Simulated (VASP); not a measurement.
A run of VASP 6.6.1:

The input INCAR:

```
SYSTEM = PtRh3
ALGO = Normal
EDIFF = 1E-7
ENCUT = 520
GGA = PE
ISIF = 2
ISMEAR = 0
LASPH = .TRUE.
LCHARG = .FALSE.
LREAL = .FALSE.
LWAVE = .FALSE.
NBANDS = 36
NELM = 100
PREC = Accurate
SIGMA = 0.1
```

File KPOINTS:

```
k-points
0
G
  4 4 4
  0 0 0
```

File POSCAR:

```
PtRh3
1.0
    3.8404813762      0.0000000000      0.0000000000
    0.0000000000      3.8404813762      0.0000000000
    0.0000000000      0.0000000000      3.8404813762
Rh Pt
3 1
Direct
    0.5000000000      0.0000000000      0.0000000000
    0.0000000000      0.5000000000      0.0000000000
    0.0000000000      0.0000000000      0.5000000000
    0.5000000000      0.5000000000      0.5000000000
```

Potentials or basis: VASP PAW PBE potentials, release 64 (Rh_pv, Pt).

Launch:

```bash
$ cat potpaw_PBE.64/Rh_pv/POTCAR potpaw_PBE.64/Pt/POTCAR > POTCAR
$ mpirun -np 1 vasp_std > vasp.out
```

Hardware: 1 thread of AMD EPYC 7R13 Processor (Zen 3), with other jobs on the host.

Question: How long does it take, and how much memory?

Answer: Wall time 18 s on 1 thread of AMD EPYC 7R13 Processor (Zen 3) (shared host), peak memory 0.14 GiB. Counts: scf iterations 15, k points 10.
